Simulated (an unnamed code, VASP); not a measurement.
# SiC (Moissanite 3C): VASP beside the unnamed code

Aim: how closely do two programs agree when they are given the same cell, functional and k mesh? The cell is taken from a series of runs on this material, whose earlier steps may have relaxed, scaled, displaced or heated it; both programs get it as it stands.

Main program and level: unnamed code; plane waves, with VASP 6.6.1 beside it; LDA.

## (1) The starting structure

It takes space group F-43m (No. 216, cubic). Conventional cell: a = 4.329 Å, b = 4.329 Å, c = 4.329 Å, α = 90.00°, β = 90.00°, γ = 90.00°. Nearest to Si lie 4 C at 1.87 Å. Nearest to C lie 4 Si at 1.87 Å. Farther neighbours are not listed.

## (2) the unnamed code: zone-centre phonons, LDA

The unnamed code runs on its default PAW (the set named soft_2) files.

Second derivatives magnify differences that forces hide, and they need a tight electronic threshold.

input.yaml

```yaml
crystal:
  lattice:
    - [0.0, 2.1644841104, 2.1644841104]
    - [2.1644841104, 0.0, 2.1644841104]
    - [2.1644841104, 2.1644841104, 0.0]
  atoms:
    - { symbol: Si, position: [0.0, 0.0, 0.0] }
    - { symbol: C, position: [0.75, 0.75, 0.75] }
kpoints:
  mp_grid: { grid: [10, 10, 10] }
hamiltonian:
  xc: lda
scf:
  occupations: { method: fixed }
output:
  eigenvalues: true
phonons:
  method: dfpt
  dielectric: true
  rigid_motions: translations
```

Command:

```
$ dft run input.yaml --threads 2 --pin off --max-ram 5120MiB --backend cpu --events-out ev --progress --plain --runs-dir out
```

Numbers of over 12 decimals in the logs are rounded to 6 here.

The program printed:

```text
Engine: dft, aarch64-unknown-linux-gnu
Pseudopotentials: kind: paw
Pseudopotential: Si, paw, valence charge 4, recommended cutoff 420 eV (normal), Si.paw
Pseudopotential: C, paw, valence charge 4, recommended cutoff 420 eV (normal), C.paw
Functional definition: SPW92
  exchange = slater_x
  correlation = pw_c
Crystal: 2 atoms, lattice volume = 20.281 Å³
Basis set: ecut = 420 eV, 411 PW (Γ), exchange–correlation on 48×48×48 points (8 copies of the dense FFT grid, shifted against one another)
Bands: 8, of which v1, the nominal top of the filled ones, is band 4 counted from 1 (3 counted from 0)
Symmetry: 24 space group operations
k-points: 171 of 1000 (irreducible under 4 space group operations, time reversal used)
Non-local potential: Si, projectors of the file, l = 0: 2, l = 1: 2, l = 2: 2
Non-local potential: C, projectors of the file, l = 0: 2, l = 1: 2, l = 2: 1
PAW form: soft (Blöchl's): semilocal exchange-correlation on the pseudo side does not see the compensation charge
PAW frozen core: Si, regenerated for the run's functional, and the local potential with it (the file was generated under x = pbe(κ = 0.804, μ = 0.219515), c = pbe(β = 0.066725))
PAW frozen core: C, regenerated for the run's functional, and the local potential with it (the file was generated under x = pbe(κ = 0.804, μ = 0.219515), c = pbe(β = 0.066725))
PAW one-centre angular grid: Si, 110 points (default); XC on 64 Gauss nodes
PAW one-centre angular grid: C, 110 points (default); XC on 64 Gauss nodes
Initial density: superposition of atomic densities (neutral atoms: chi_scale 0, normalization atom), corrected by the library's trained network
Initial wavefunctions: pseudopotential atomic-orbital guess
Functional: x = slater, c = lda
SCF iter   1: F=—  HF=-852.204040 eV  |F-HF|=—  |Δ(HF+E_count)|=         —  Δρ=7.53e-3  dr2=1.15e-2  ethr=1.77e-3  ⟨swp⟩=4.7  Hψ=9696  notcnv=0  defer=301
preconditioner: auto → none  [insulator: Δε(μ)=1.229 eV  Ē_g=14.069 eV  n_scr=0 (ndim 8)  ℏωp=23.3 eV  f_vac=0.000  ε∞_Penn≈3.7]
SCF iter   2: F=—  HF=-852.200892 eV  |F-HF|=—  |Δ(HF+E_count)|=   3.15e-3  Δρ=3.45e-3  dr2=1.13e-3  ethr=1.44e-4  ⟨swp⟩=2.2  Hψ=3185  notcnv=0  defer=330
SCF iter   3: F=—  HF=-852.200592 eV  |F-HF|=—  |Δ(HF+E_count)|=   3.00e-4  Δρ=1.45e-3  dr2=1.68e-4  ethr=1.41e-5  ⟨swp⟩=2.5  Hψ=2249  notcnv=0  defer=323
SCF iter   4: F=—  HF=-852.200552 eV  |F-HF|=—  |Δ(HF+E_count)|=   4.01e-5  Δρ=3.07e-4  dr2=7.86e-6  ethr=2.10e-6  ⟨swp⟩=1.0  Hψ=1368  notcnv=0  defer=36
SCF iter   5: F=—  HF=-852.200550 eV  |F-HF|=—  |Δ(HF+E_count)|=   1.25e-6  Δρ=2.51e-5  dr2=5.71e-8  ethr=9.83e-8  ⟨swp⟩=1.3  Hψ=1556  notcnv=0
SCF iter   6: F=—  HF=-852.200550 eV  |F-HF|=—  |Δ(HF+E_count)|=   3.26e-8  Δρ=1.53e-6  dr2=1.60e-10  ethr=7.14e-10  ⟨swp⟩=2.2  Hψ=1860  notcnv=0
SCF iter   7: F=-852.200550 eV  HF=-852.200550 eV  |F-HF|=1.25e-12  |Δ(HF+E_count)|=  4.58e-11  Δρ=1.65e-7  dr2=2.15e-12  ethr=1.25e-12  ⟨swp⟩=5.8  Hψ=5369  notcnv=0
SCF 1 converged in 7 iterations: F = -852.200550 eV  dr2 = 2.15e-12
  greatest PAW one-centre occupation: 0.640 electrons in one spin orbital (limit 2), on the C atom at site 1 (counted from 0), in its partial waves of l = 0
NSCF: frozen V_eff on 2 k-points
DFPT response loops at Γ: preconditioner auto → none (the input reference at scf.mixing.eps_inf says where Resta's filter doesn't serve); β = 0.50; Broyden in place of MSR1
── the response to a field inside a basis, on 10×10×10 k-points: an SCF that follows is theirs, and a resumed run solves both again ──
Bands: 5, of which v1, the nominal top of the filled ones, is band 4 counted from 1 (3 counted from 0)
k-points: 110 of 1000 (irreducible under 6 space group operations, time reversal used)
Initial density: handed on by an earlier stage of this run
Initial wavefunctions: pseudopotential atomic-orbital guess (no wavefunctions were taken with the density)
Eigensolver: Dense (110 Hₖ)
SCF iter   1: F=—  HF=-852.203154 eV  |F-HF|=—  |Δ(HF+E_count)|=         —  Δρ=5.15e-4  dr2=7.74e-6  ethr=1.00e-1
preconditioner: auto → none  [insulator: Δε(μ)=1.530 eV  Ē_g=10.709 eV  n_scr=0 (ndim 8)  ℏωp=23.3 eV  f_vac=0.000  ε∞_Penn≈5.7]
SCF iter   2: F=—  HF=-852.203156 eV  |F-HF|=—  |Δ(HF+E_count)|=   1.76e-6  Δρ=2.51e-4  dr2=1.75e-6  ethr=9.68e-8
SCF iter   3: F=—  HF=-852.203157 eV  |F-HF|=—  |Δ(HF+E_count)|=   8.95e-7  Δρ=5.70e-5  dr2=3.70e-7  ethr=2.19e-8
SCF iter   4: F=-852.203157 eV  HF=-852.203157 eV  |F-HF|=1.41e-11  |Δ(HF+E_count)|=   8.43e-8  Δρ=4.40e-6  dr2=1.13e-9  ethr=4.63e-9
SCF 1 converged in 4 iterations: F = -852.203157 eV  dr2 = 1.13e-9
DFPT response loops at Γ: mixed as the last ones told, above
SCF converged after 7 iterations
Free energy (F): -852.200550 eV
Harris-Foulkes:  -852.200550 eV  (|F-HF|=1.25e-12)
Internal energy: -852.200550 eV  (E = F + TS)
E sigma→0 (E₀):  -852.200550 eV
Fermi energy:    9.497164 eV
--- Per-component energies (eV) ---
  E_band       = 28.654458
  E_kinetic    = 136.797725
  E_local      = -105.056442  (includes V_loc(G=0)·N_el)
  E_nonlocal   = 54.184330
  E_hartree    = 31.579014
  E_xc         = -105.073646
  E_vxc        = -109.834792  (∫ρ·V_xc dr)
  E_paw        = -578.085058  (= ΣΔE_a)
  E_vpaw       = -10.594402  (= ΣTr[D̂ρ^β])
  E_aug_tail   = 0.000016  (compensation charges beyond the density's cutoff)
  E_ewald      = -286.693653
  E_core_change = 0.147163  (= ΣΔE_core)
  E_smearing   = -0.000000  (= −TS)
  E_closure    = 0.000000  (closes the sum)
  Σ components = -852.200550   (vs F -852.200550, Δ=0.00e0)
--- Band table (eV; the first three rows and the last of 171) ---
  k-point 0: bands = ["-5.9791", "9.4972", "9.4972", "9.4972", "16.0003", "16.8350", "16.8350", "16.8350"]
  k-point 1: bands = ["-5.7800", "8.4967", "9.3627", "9.3627", "16.1820", "17.0800", "17.0800", "17.1614"]
  k-point 2: bands = ["-5.1906", "6.3676", "9.0532", "9.0532", "15.8286", "17.4354", "17.4354", "18.3757"]
  k-point 170: bands = ["-0.8066", "2.3505", "4.2331", "5.5667", "14.6057", "18.0367", "19.4168", "20.2513"]
--- Phonons (Γ-DFPT): 2 representative perturbations + reference, on 171 of 1000 k-points (Σ response iterations 6) ---
  k mesh reduced under 4 symmetry operations, with k and −k counted as one. Each operation leaves every solved perturbation unchanged. A smaller set is not considered because the run solves the response to a homogeneous field
  ASR residual: 1.665e-4 → 0.000e0 eV/Å²; symmetrization residual: 9.406e-8 eV/Å²
  ASR residual per site (eV/Å²): 4.30e-5 1.66e-4
  Γ frequencies (cm⁻¹): 0.00 0.00 0.00 797.59 797.59 797.59
  ε∞ (high-frequency dielectric tensor):
        6.922284     0.000000     0.000000
        0.000000     6.922284     0.000000
        0.000000     0.000000     6.922284
  ε⁰ (static dielectric tensor: ions relaxed, cell fixed):
       10.302184     0.000000     0.000000
        0.000000    10.302184    -0.000000
        0.000000    -0.000000    10.302184
  ε⁰ − ε∞ (ionic part):
        3.379899     0.000000     0.000000
        0.000000     3.379899    -0.000000
        0.000000    -0.000000     3.379899
  softest optical mode at Γ: 797.59 cm⁻¹; the repairs (sum rule, projections) moved no ω² at Γ by more than (1.94 cm⁻¹)²
  Born effective charges Z* (e; rows j = field, columns β = displacement):
    site 0:
         2.73051    0.00000   -0.00000
         0.00000    2.73051    0.00000
         0.00000    0.00000    2.73051
    site 1:
        -2.73051   -0.00000    0.00000
        -0.00000   -2.73051   -0.00000
        -0.00000   -0.00000   -2.73051
  Z* charge neutrality: 1.180e-3 e pre-enforcement
  solved inside a basis spanned on kpoints, on 10×10×10 k-points, its susceptibility summed on 14×14×14: ε∞ is read to err by 2.0e-2, Z* by 9.8e-3 e (field_mesh: kpoints solves on kpoints); Z* is corrected for what the basis lacks
  optical modes at Γ without the LO–TO term, one row a degenerate level:
      ω (cm⁻¹)  modes    IR ((D/Å)²/amu)
        797.59      3            61.3363
  optical modes at Γ + LO–TO along q̂ = [1.0000, 0.0000, 0.0000]:
      ω (cm⁻¹)  modes    IR ((D/Å)²/amu)
        797.59      2            40.8908
        973.01      1            20.4454
  optical modes at Γ + LO–TO along q̂ = [0.0000, 1.0000, 0.0000]:
      ω (cm⁻¹)  modes    IR ((D/Å)²/amu)
        797.59      2            40.8908
        973.01      1            20.4454
  optical modes at Γ + LO–TO along q̂ = [0.0000, 0.0000, 1.0000]:
      ω (cm⁻¹)  modes    IR ((D/Å)²/amu)
        797.59      2            40.8908
        973.01      1            20.4454
```

It took 10 s on 2 threads of Arm Neoverse V2, shared host; peak memory 0.41 GiB.

[end of part 1 of 2]

[Lines on the potential files, build, host, timing and source positions are cut from VASP's logs without a mark.]

[Logs are printed without paths, hosts, clocks, repeated set-up lines and the standing remarks that a program may print on its own settings, such as how far it seeks lower states.]

[Hosts, paths, dates, database ids (printed as entryN), source tags and the programs' standing remarks are cut or masked in the printed files.]

[VASP runs that did not converge can be left out without a line of their own.]
